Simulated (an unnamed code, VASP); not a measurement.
# Cross-check of CdH8C4O6 (P2_1/c) between VASP and the unnamed code, part 2 of 2

Aim: how closely do two programs agree when they are given the same cell, functional and k mesh? Of the first pair: The structure shown is the start of the unnamed-code relaxation below; VASP solves that cell, so the two are compared at the walk's first step.

VASP 6.6.1 and the unnamed code.

So far. Step 3 (VASP: single point, PBE with D3(BJ), start cell, pair 1): The run ends at a pressure of 8.86 GPa, with forces up to 2.4 eV/Å.

## 4. Side by side

Known differences besides the potentials themselves: fixed occupations in the unnamed code, narrow Gaussian smearing in VASP; the data sets hold 640 valence electrons in the unnamed code (on its default PAW (the set named soft_2) files) and 576 in VASP; the cutoff is 420 eV in the unnamed code and 520 eV in VASP (PREC = Accurate, projectors in real space). Total energies have different zeros and are not compared.

Forces on 7 of the 152 atoms, those with the largest forces and the largest differences (eV/Å; atoms numbered as in POSCAR):

```csv
atom,"unnamed code x, y, z","VASP x, y, z"
O114,"-1.327, -1.448, -0.365","-1.603, -1.775, -0.427"
O115,"-1.328, 1.453, -0.370","-1.603, 1.778, -0.432"
O116,"1.323, 1.448, 0.369","1.599, 1.775, 0.431"
O137,"1.329, -1.455, 0.370","1.607, -1.782, 0.432"
O138,"-1.324, -1.448, -0.366","-1.601, -1.775, -0.427"
O139,"-1.329, 1.452, -0.371","-1.605, 1.779, -0.433"
O140,"1.330, 1.454, 0.367","1.606, 1.781, 0.430"
```

The forces differ by 119 meV/Å r.m.s., which is 16.6 % of the r.m.s. force of 0.719 eV/Å (both taken over all components).

## 5. The unnamed code: relaxation, PBE with D3(BJ)

This run makes the geometry at which the two programs are then compared.

The structure compared here is the end of the unnamed-code relaxation.

This is the run of step 2 again, met here at its other cell.

## 6. VASP: single point, PBE with D3(BJ), relaxed atoms in a fixed cell, pair 2

The same cell, functional and mesh now go to VASP, with its own data sets.

Contents of INCAR:

```
SYSTEM = CdH8C4O6
PREC = Accurate
ENCUT = 600
EDIFF = 1E-06
NELM = 120
ISMEAR = 0
SIGMA = 0.01
LREAL = Auto
ALGO = Normal
GGA = PE
IVDW = 12
NBANDS = 394
LORBIT = 11
LWAVE = .FALSE.
LCHARG = .FALSE.
ISIF = 2
LASPH = .TRUE.
GGA_COMPAT = .FALSE.
EFERMI = MIDGAP
```

Contents of POSCAR:

```
CdH8C4O6
1.0
   14.9647000000      0.0003300000      0.4903200000
    0.0002600000     11.9626500000     -0.0005900000
   -0.3865200000     -0.0004000000      8.0141800000
Cd H C O
8 64 32 48
Direct
    0.0886100000      0.5827000000      0.0789300000
    0.4112900000      0.0827400000      0.4209800000
    0.4113100000      0.4173400000      0.9208200000
    0.0885900000      0.9173300000      0.5790300000
    0.5885900000      0.5826900000      0.0790600000
    0.9113100000      0.0827200000      0.4207900000
    0.9113500000      0.4173500000      0.9207300000
    0.5885700000      0.9173200000      0.5791400000
    0.3122600000      0.6108900000      0.4918400000
    0.1875400000      0.1107300000      0.0082000000
    0.1882400000      0.3886300000      0.5070700000
    0.3119500000      0.8888900000      0.9923900000
    0.3787700000      0.6045000000      0.3146900000
    0.1211000000      0.1046100000      0.1854800000
    0.1213200000      0.3960500000      0.6835800000
    0.3786700000      0.8958300000      0.8155700000
    0.2907900000      0.8177000000      0.4484800000
    0.2091600000      0.3175800000      0.0511100000
    0.2090200000      0.1819600000      0.5522400000
    0.2908400000      0.6821500000      0.9480000000
    0.3436900000      0.8111300000      0.2568500000
    0.1563000000      0.3112700000      0.2428000000
    0.1559100000      0.1894600000      0.7436000000
    0.3438500000      0.6892200000      0.7565200000
    0.4812100000      0.4767900000      0.3141800000
    0.0187100000      0.9768300000      0.1856500000
    0.0186400000      0.5233000000      0.6856000000
    0.4812400000      0.0232700000      0.8143000000
    0.0125700000      0.5911700000      0.3949700000
    0.4873500000      0.0912000000      0.1048900000
[... 116 atom lines left out ...]
    0.9658300000      0.4762700000      0.6643200000
    0.5340500000      0.9762300000      0.8355700000
    0.6228700000      0.5991500000      0.7996300000
    0.8770300000      0.0991400000      0.7002400000
    0.8770600000      0.4008900000      0.2001500000
    0.6228600000      0.9009000000      0.2996900000
```

Contents of KPOINTS:

```
Automatic mesh
0
Gamma
1 1 1
0 0 0
```

Potentials, in the order of the species: Cd, H, C and O (PBE family, release 64).

Launch:

```bash
$ export OMP_NUM_THREADS=3
$ mpirun -np 1 vasp_gam
```

Numbers of over 12 decimals in the logs are rounded to 6 here.

What it wrote:

```text
[... set-up lines as in an earlier step ...]
 entering main loop
       N       E                     dE             d eps       ncg     rms          rms(c)
DAV:   1     0.654377604378E+04    0.65438E+04   -0.35288E+05   788   0.162E+03
DAV:   2    -0.125594179360E+03   -0.66694E+04   -0.61567E+04  1102   0.402E+02
DAV:   3    -0.937817417001E+03   -0.81222E+03   -0.80200E+03   902   0.150E+02
DAV:   4    -0.960130180025E+03   -0.22313E+02   -0.22210E+02   944   0.259E+01
[...]
DAV:  15    -0.879103712310E+03   -0.44909E-04   -0.15155E-04   864   0.301E-02    0.182E-02
DAV:  16    -0.879103715986E+03   -0.36754E-05   -0.34702E-05   896   0.127E-02    0.762E-03
DAV:  17    -0.879103715599E+03    0.38622E-06   -0.56713E-06   896   0.565E-03
   1 F= -.89076197E+03 E0= -.89076197E+03  d E =0.000000E+00
```

From OUTCAR (step 6):

```text
  FREE ENERGIE OF THE ION-ELECTRON SYSTEM (eV)
  ---------------------------------------------------
  free  energy   TOTEN  =      -890.7619735876 eV

  energy  without entropy=     -890.7619735876  energy(sigma->0) =     -890.76197359
```

The run ends at a pressure of 1.55 GPa, with forces up to 0.38 eV/Å.

## 7. Side by side

What differs besides the data sets and the points named for the pairs above, as far as they apply: the data sets hold 640 valence electrons in the unnamed code (on its default PAW (the set named soft_2) files) and 576 in VASP; the cutoff is 420 eV in the unnamed code and 600 eV in VASP (PREC = Accurate, projectors in real space). Total energies have different zeros and are not compared.

Both answers:

```csv
quantity,unnamed code,VASP,difference
pressure (GPa),1.16,1.55,-0.39
gap on the k mesh (eV),4.425,4.428,-0.002
```

Forces on 7 of the 152 atoms, those with the largest forces and the largest differences (eV/Å; atoms numbered as in POSCAR):

```csv
atom,"unnamed code x, y, z","VASP x, y, z"
O113,"-0.002, -0.013, -0.004","0.252, -0.275, 0.026"
O114,"0.002, -0.013, 0.004","-0.251, -0.274, -0.025"
O115,"0.003, 0.013, 0.004","-0.250, 0.273, -0.027"
O116,"-0.003, 0.013, -0.004","0.253, 0.275, 0.027"
O137,"-0.002, -0.013, -0.004","0.250, -0.273, 0.026"
O138,"0.003, -0.012, 0.004","-0.250, -0.272, -0.026"
O139,"0.003, 0.012, 0.004","-0.254, 0.278, -0.027"
```

The forces differ by 101 meV/Å r.m.s., where the r.m.s. force is 0.011 eV/Å in the unnamed code and 0.099 eV/Å in VASP: the atoms lie near their places of rest in the unnamed code, so a percentage would say little (all taken over all components). A gap on the mesh is an upper bound, since the band edges may lie between its points.

## 8. Outcome

```yaml
r_m_s_force_difference_single_point_pbe_with_d3_bj_start_cell_pair_1: 17 % of the r.m.s. force
r_m_s_force_difference_single_point_pbe_with_d3_bj_relaxed_atoms_in_a_fixed_cell_pair_2: 101 meV/Å
```

In words: The r.m.s. force difference is 101 meV/Å (single point, PBE with D3(BJ), relaxed atoms in a fixed cell, pair 2), beyond the 12 meV/Å picked in this series as the mark of a large difference. The data sets hold unlike numbers of valence electrons (640 in the unnamed code and 576 in VASP), so part of the differences may come from the potentials. What causes the difference of the single point, PBE with D3(BJ), start cell, pair 1 pair stays open here. What causes the difference of the single point, PBE with D3(BJ), relaxed atoms in a fixed cell, pair 2 pair stays open here. Such differences can come from data sets, numerical settings and the points named under the comparisons, not from the functional's error against experiment.

[Lines on the potential files, build, host, timing and source positions are cut from VASP's logs without a mark.]

[Logs are printed without paths, hosts, clocks, repeated set-up lines and the standing remarks that a program may print on its own settings, such as how far it seeks lower states.]

[Hosts, paths, dates, database ids (printed as entryN), source tags and the programs' standing remarks are cut or masked in the printed files.]

[VASP runs that did not converge can be left out without a line of their own.]
